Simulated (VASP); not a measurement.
Input of a VASP 6.6.1 run:

File INCAR:

```
ALGO     = Normal         # electronic algorithm
EDIFF    = 1E-7           # SCF threshold, eV
ENCUT    = 520            # plane-wave cutoff, eV
GGA      = PS             # functional
ISIF     = 2              # what is computed and relaxed
ISMEAR   = 0              # smearing method
LASPH    = T              # aspherical terms in the spheres
LCHARG   = F              # write CHGCAR
LREAL    = F              # projectors in reciprocal space
LWAVE    = F              # write WAVECAR
NBANDS   = 21             # bands
NELM     = 100            # most SCF steps
PREC     = Accurate       # precision mode
SIGMA    = 0.1            # smearing width, eV
```

KPOINTS

```
k-points
0
Gamma
  10 10 10
```

File POSCAR:

```
TlBi
1.0
    4.1318978201      0.0000000000      0.0000000000
    0.0000000000      4.1318978201      0.0000000000
    0.0000000000      0.0000000000      4.1318978201
Tl Bi
1 1
Direct
    0.0000000000      0.0000000000      0.0000000000
    0.5000000000      0.5000000000      0.5000000000
```

Potentials or basis: VASP PAW PBE potentials, release 64 (Tl_d, Bi_d).

Command:

```console
$ cat potpaw_PBE.64/Tl_d/POTCAR potpaw_PBE.64/Bi_d/POTCAR > POTCAR
$ mpirun -np 1 vasp_std > vasp.out
```

Task: What does it give for the pressure?

Result: -5.1 GPa.

Task: Predict the band gap on the k mesh.

Result: None (metal or under the smearing width).

Caveat: the PAW data sets were made with another functional, which shifts forces and pressure a little; spin-orbit coupling is left out, which moves the levels of the heavy elements.

Timing: the PBEsol single point behind this (2 atoms in its input) needed 18 s on one MPI rank of Intel Xeon 6975P-C (Granite Rapids). The host was shared with other jobs.
